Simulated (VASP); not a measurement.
# Cu3Rh (I4/mmm) in VASP: notebook, part 3 of 3

VASP 6.6.1. The steps go on from the part before.

## Step 5: Single point, PBEsol (12.16 Å³/atom)

This run uses another cell than the first one, of 12.16 Å³/atom.

File INCAR:

```
SYSTEM = Cu3Rh
  ALGO = Fast
  EDIFF = 1E-6
  ENCUT = 520
  GGA = PS
  ISIF = 2
  ISMEAR = -1
  LASPH = .TRUE.
  LCHARG = .FALSE.
  LREAL = .FALSE.
  LWAVE = .FALSE.
  NBANDS = 32
  NELM = 100
  PREC = Accurate
  SIGMA = 0.05
```

File KPOINTS:

```
k-points
0
G
  10 10 10
  0 0 0
```

File POSCAR:

```
Cu3Rh
1.0
   -1.8373872000      1.8373872000      3.6006280000
    1.8373872000     -1.8373872000      3.6006280000
    1.8373872000      1.8373872000     -3.6006280000
Rh Cu
1 3
Direct
    0.0000000000      0.0000000000      0.0000000000
    0.5000000000      0.5000000000      0.0000000000
    0.2500000000      0.7500000000      0.5000000000
    0.7500000000      0.2500000000      0.5000000000
```

Potentials or basis: VASP PAW PBE potentials, release 64 (Rh_pv, Cu).

The run is started by

```sh
$ cat potpaw_PBE.64/Rh_pv/POTCAR potpaw_PBE.64/Cu/POTCAR > POTCAR
$ mpirun -np 1 vasp_std > vasp.out
```

OUTCAR:

```text
SYSTEM = Cu3Rh
   EDIFF = 1E-6
   ENCUT = 520
   GGA = PS
   ISIF = 2
   ISMEAR = -1
   LASPH = .TRUE.
   LREAL = .FALSE.
   NELM = 100
   PREC = Accurate

 ion  position               nearest neighbor table
   1  0.000  0.000  0.000-   4 2.57   3 2.57   3 2.57   4 2.57   3 2.57   4 2.57   4 2.57   3 2.57
                             2 2.60   2 2.60   2 2.60   2 2.60
   2  0.500  0.500  0.000-   3 2.57   4 2.57   3 2.57   4 2.57   3 2.57   4 2.57   3 2.57   4 2.57
                             1 2.60   1 2.60   1 2.60   1 2.60
   3  0.250  0.750  0.500-   1 2.57   2 2.57   1 2.57   2 2.57   1 2.57   2 2.57   1 2.57   2 2.57
                             4 2.60   4 2.60   4 2.60   4 2.60
   4  0.750  0.250  0.500-   2 2.57   1 2.57   1 2.57   2 2.57   1 2.57   2 2.57   2 2.57   1 2.57
                             3 2.60   3 2.60   3 2.60   3 2.60

  LATTYP: Found a body centered tetragonal cell.
 ALAT       =     3.6747744000
 C/A-ratio  =     1.9596457404

  Lattice vectors:

 A1 = (  -1.8373872000,   1.8373872000,   3.6006280000)
 A2 = (   1.8373872000,  -1.8373872000,   3.6006280000)
 A3 = (   1.8373872000,   1.8373872000,  -3.6006280000)

Analysis of symmetry for initial positions (statically):
=====================================================================
 Subroutine PRICEL returns:
 Original cell was already a primitive cell.

 Routine SETGRP: Setting up the symmetry group for a
 body centered tetragonal supercell.

 Subroutine GETGRP returns: Found 16 space group operations
 (whereof 16 operations were pure point group operations)
 out of a pool of 16 trial point group operations.

The static configuration has the point symmetry D_4h.

Analysis of symmetry for dynamics (positions and initial velocities):
=====================================================================
 Subroutine PRICEL returns:
 Original cell was already a primitive cell.

 Routine SETGRP: Setting up the symmetry group for a
 body centered tetragonal supercell.

 Subroutine GETGRP returns: Found 16 space group operations
 (whereof 16 operations were pure point group operations)
 out of a pool of 16 trial point group operations.

The dynamic configuration has the point symmetry D_4h.

 Subroutine INISYM returns: Found 16 space group operations
 (whereof 16 operations are pure point group operations),
 and found     1 'primitive' translations

----------------------------------------------------------------------------------------

                                     Primitive cell

  volume of cell :      48.6228

  direct lattice vectors                    reciprocal lattice vectors
    -1.837387200  1.837387200  3.600628000     0.000000000  0.272125549  0.138864665
     1.837387200 -1.837387200  3.600628000     0.272125549  0.000000000  0.138864665
     1.837387200  1.837387200 -3.600628000     0.272125549  0.272125549  0.000000000

  length of vectors
     4.440327177  4.440327177  4.440327177     0.305508935  0.305508935  0.384843642

  position of ions in fractional coordinates (direct lattice)
     0.000000000  0.000000000  0.000000000
     0.500000000  0.500000000  0.000000000
     0.250000000  0.750000000  0.500000000
     0.750000000  0.250000000  0.500000000

  ion indices of the primitive-cell ions
   primitive index   ion index
                 1           1
[... 21 lines left out ...]

  Shift w.r.t. Gamma in fractional coordinates (k-lattice)
     0.000000000  0.000000000  0.000000000

 Subroutine IBZKPT returns following result:
 ===========================================

 Found    102 irreducible k-points:

 Following reciprocal coordinates:
            Coordinates               Weight
  0.000000  0.000000  0.000000      1.000000
  0.100000  0.000000 -0.000000      8.000000
  0.200000  0.000000 -0.000000      8.000000
  0.300000  0.000000  0.000000      8.000000
  0.400000  0.000000 -0.000000      8.000000
  0.500000  0.000000 -0.000000      4.000000
[... 16 lines left out ...]
  0.300000  0.300000 -0.000000      8.000000
  0.400000  0.300000 -0.000000     16.000000
 [... further k-points ...]
   k-points           NKPTS =    102   k-points in BZ     NKDIM =    102   number of bands    NBANDS=     32
   number of dos      NEDOS =    301   number of ions     NIONS =      4
   total plane-waves  NPLWV =  46656
   dimension x,y,z NGX =    36 NGY =   36 NGZ =   36
   dimension x,y,z NGXF=    72 NGYF=   72 NGZF=   72
   ions per type =               1   3
   NGX,Y,Z   is equivalent  to a cutoff of  13.48, 13.48, 13.48 a.u.
   NGXF,Y,Z  is equivalent  to a cutoff of  26.96, 26.96, 26.96 a.u.
 SYSTEM =  Cu3Rh
   PREC   = accura    normal or accurate (medium, high low for compatibility)
   ISTART =      0    job   : 0-new  1-cont  2-samecut
   ICHARG =      2    charge: 1-file 2-atom 10-const
   ISPIN  =      1    spin polarized calculation?
   LNONCOLLINEAR =      F non collinear calculations
   LSORBIT =      F    spin-orbit coupling
   LASPH  =      T    aspherical Exc in radial PAW
   ENCUT  =  520.0 eV  38.22 Ry    6.18 a.u.   8.26  8.26  8.26*2*pi/ulx,y,z
   NELM   =    100;   NELMIN=  2; NELMDL= -5     # of ELM steps
   EDIFF  = 0.1E-05   stopping-criterion for ELM
   LREAL  =      F    real-space projection
   EDIFFG = 0.1E-04   stopping-criterion for IOM
   NSW    =      0    number of steps for IOM
   IBRION =     -1    ionic relax: 0-MD 1-quasi-New 2-CG
   NFREE  =      0    steps in history (QN), initial steepest desc. (CG)
   ISIF   =      2    stress and relaxation
   ISYM   =      2    0-nonsym 1-usesym 2-fastsym
   POTIM  = 0.5000    time-step for ionic-motion
   TEBEG  =    0.0;   TEEND  =   0.0 temperature during run
   PSTRESS=    0.0 pullay stress
   NELECT =      48.0000    total number of electrons
   NUPDOWN=      -1.0000    fix difference up-down
   EMIN   =  10.00;   EMAX   =-10.00  energy-range for DOS
   EFERMI =   0.00;   METHOD = LEGACY
   ISMEAR =    -1;   SIGMA  =   0.05  broadening in eV -4-tet -1-fermi 0-gaus
   EFERMI_NEDOS =   21; number of points for ismear=-14 and -15
   IALGO  =     68    algorithm
   IMIX   =      4    mixing-type and parameters
     AMIX     =   0.40;   BMIX     =  1.00
     AMIX_MAG =   1.60;   BMIX_MAG =  1.00
  volume/ion in A,a.u.               =      12.16        82.03
  Fermi-wavevector in a.u.,A,eV,Ry     =   1.630079  3.080403 36.152832  2.657158
  Thomas-Fermi vector in A             =   2.722440
   LORBIT       =      0    0 simple, 1 ext, 2 COOP (PROOUT), +10 PAW based schemes
   GGA     = PS    functional components
   LHFCALC =     F    Hartree Fock is set to
   AEXX    =    0.0000 exact exchange contribution
   IVDW    =     0    specifies the selected vdW correction
   LEPSILON=     F    determine dielectric tensor
   LRPA    =     F    only Hartree local field effects (RPA)
 non-spin polarized calculation
 RMM-DIIS sequential band-by-band and
  energy-cutoff  :      520.00
  volume of cell :       48.62
 maximum number of plane-waves:      1334
 NGX is ok and might be reduce to    36
   NGX = 17   NGY = 17   NGZ = 17

 number of electron      47.9999983 magnetization

 Free energy of the ion-electron system (eV)
  ---------------------------------------------------
  ext. energy  EPLUGINS =         0.00000000
  ---------------------------------------------------
  free energy    TOTEN  =       -20.82799445 eV

  energy without entropy =      -20.80464608  energy(sigma->0) =      -20.81632026

 E-fermi :   8.4000     XC(G=0): -13.3301

 val. band max:        8.3986552290   @ k =  -0.2000  -0.2000   0.1000
 cond. band min:       8.4092646582   @ k =   0.4000   0.2000   0.1000
 fundamental gap:      0.0106094292
 Fermi energy:         8.3999737846

 k-point     1 :       0.0000    0.0000    0.0000
  band No.  band energies     occupation
      1     -37.3406      2.00000
      2     -37.3406      2.00000
      3     -37.1925      2.00000
      4      -0.3828      2.00000
      5       3.4911      2.00000
      6       3.9685      2.00000
[... 829 lines left out ...]
     31      18.7394      0.00000
     32      22.5895      0.00000

 [... further k-points ...]
[... 5 lines left out ...]
  --------------------------------------------------------------------------------------
  -------------------------------------------------------------------------------------
  Total       -0.5626911     -0.5626911     -0.6955994      0.0000000      0.0000000      0.0000000
  in kB      -18.5413355    -18.5413355    -22.9208191      0.0000000      0.0000000      0.0000000
  external PRESSURE =     -20.0011634 kB  Pullay stress =       0.0000000 kB

 VOLUME and BASIS-vectors are now :
 -----------------------------------------------------------------------------
  energy-cutoff  :      520.00
  volume of cell :       48.62
      direct lattice vectors                 reciprocal lattice vectors
    -1.837387200  1.837387200  3.600628000     0.000000000  0.272125549  0.138864665
     1.837387200 -1.837387200  3.600628000     0.272125549  0.000000000  0.138864665
     1.837387200  1.837387200 -3.600628000     0.272125549  0.272125549  0.000000000

 POSITION                                       TOTAL-FORCE (eV/Angst)
 -----------------------------------------------------------------------------------
      0.00000      0.00000      0.00000        -0.000000      0.000000     -0.000000
      0.00000      0.00000      3.60063        -0.000000      0.000000     -0.000000
      1.83739      0.00000      1.80031        -0.000000      0.000000     -0.000000
      0.00000      1.83739      1.80031         0.000000     -0.000000      0.000000
 -----------------------------------------------------------------------------------
    total drift:                               -0.000000      0.000000      0.000000

  FREE ENERGIE OF THE ION-ELECTRON SYSTEM (eV)
  ---------------------------------------------------
  free  energy   TOTEN  =       -20.8279944451 eV

  energy  without entropy=      -20.8046460804  energy(sigma->0) =      -20.81632026
```

OSZICAR:

```text
N       E                     dE             d eps       ncg     rms          rms(c)
DAV:   1     0.431160470946E+03    0.43116E+03   -0.23045E+04  7384   0.248E+03
DAV:   2     0.115625272686E+02   -0.41960E+03   -0.39806E+03  6552   0.472E+02
DAV:   3    -0.245447115481E+02   -0.36107E+02   -0.32608E+02  7544   0.168E+02
DAV:   4    -0.254546307849E+02   -0.90992E+00   -0.90526E+00  9592   0.315E+01
DAV:   5    -0.254723200703E+02   -0.17689E-01   -0.17687E-01  9808   0.349E+00    0.212E+01
RMM:   6    -0.288027682384E+02   -0.33304E+01   -0.55203E+01  7556   0.967E+01    0.203E+01
RMM:   7    -0.209628026038E+02    0.78400E+01   -0.14514E+01  7214   0.523E+01    0.250E+00
RMM:   8    -0.208514555465E+02    0.11135E+00   -0.77796E-01  7290   0.119E+01    0.161E+00
RMM:   9    -0.208475611249E+02    0.38944E-02   -0.17134E-01  7452   0.488E+00    0.128E+00
RMM:  10    -0.208291541833E+02    0.18407E-01   -0.52433E-02  7658   0.300E+00    0.488E-01
RMM:  11    -0.208278480886E+02    0.13061E-02   -0.17292E-02  7987   0.115E+00    0.191E-01
RMM:  12    -0.208277946321E+02    0.53457E-04   -0.44721E-03  7980   0.817E-01    0.586E-02
RMM:  13    -0.208279993308E+02   -0.20470E-03   -0.21998E-03  9487   0.295E-01    0.504E-02
RMM:  14    -0.208279825072E+02    0.16824E-04   -0.22271E-04  8122   0.167E-01    0.113E-02
RMM:  15    -0.208279959932E+02   -0.13486E-04   -0.11072E-04  9406   0.686E-02    0.163E-02
RMM:  16    -0.208279942466E+02    0.17466E-05   -0.26843E-05  7484   0.642E-02    0.801E-03
RMM:  17    -0.208279942650E+02   -0.18418E-07   -0.11402E-05  7446   0.284E-02    0.199E-03
RMM:  18    -0.208279944451E+02   -0.18009E-06   -0.27623E-06  4522   0.113E-02
   1 F= -.20827994E+02 E0= -.20816320E+02  d E =-.233484E-01
```

Wall time 8.8 min (1 thread of Intel Xeon 8259CL, shared host); peak memory 0.3 GiB.

What came out:

| Quantity | Value |
| --- | --- |
| Free energy | -20.8280 eV |
| Pressure | -2.0 GPa |
| Band gap on the k mesh | zero (bands 24 and 25 overlap by 0.31 eV) |

Stress tensor (GPa, compression positive):
```
-1.85  0.00  0.00
 0.00 -1.85  0.00
 0.00  0.00 -2.29
```

Levels at points of the mesh, in eV from the Fermi level:
```csv
k point,band 20,band 21,band 22,band 23,band 24,band 25,band 26,band 27,band 28,band 29
"(0.00, 0.00, 0.00)",-0.76,-0.70,-0.54,-0.54,0.24,2.47,7.16,7.16,7.83,7.83
"(0.50, 0.00, 0.00)",-1.55,-1.41,-1.26,-0.74,-0.30,0.16,3.16,4.85,7.97,8.79
"(0.50, 0.50, 0.00)",-0.88,-0.55,-0.48,-0.40,-0.35,-0.07,-0.03,1.89,5.69,5.82
"(0.50, 0.50, 0.50)",-1.30,-0.49,-0.07,-0.06,-0.06,0.17,2.04,2.04,8.69,8.91
```

Caveat: the PAW data sets were made with another functional, which shifts forces and pressure a little.

## Step 6: Overview

```tsv
cell	gap on the mesh (eV)	pressure (GPa)
a = 4.350 Å, angles 131.1, 131.1, 71.6°, 4 atoms	none	11.3
a = 4.380 Å, angles 131.1, 131.1, 71.6°, 4 atoms	none	6.2
a = 4.411 Å, angles 131.1, 131.1, 71.6°, 4 atoms	none	1.9
a = 4.440 Å, angles 131.1, 131.1, 71.6°, 4 atoms	none	-2.0
```

Alike in all rows: task single point; level PBEsol; potentials or basis VASP PAW PBE potentials, release 64 (Rh_pv, Cu); no spin polarisation; k mesh 10 × 10 × 10; cutoff (eV) 520; smearing fermi-dirac 0.05 eV.

Caveats: the PAW data sets were made with another functional, which shifts forces and pressure a little; the cell stands under pressure (at least some runs).

Total energies depend on the potentials used, so only differences within one code and one set of settings carry meaning.
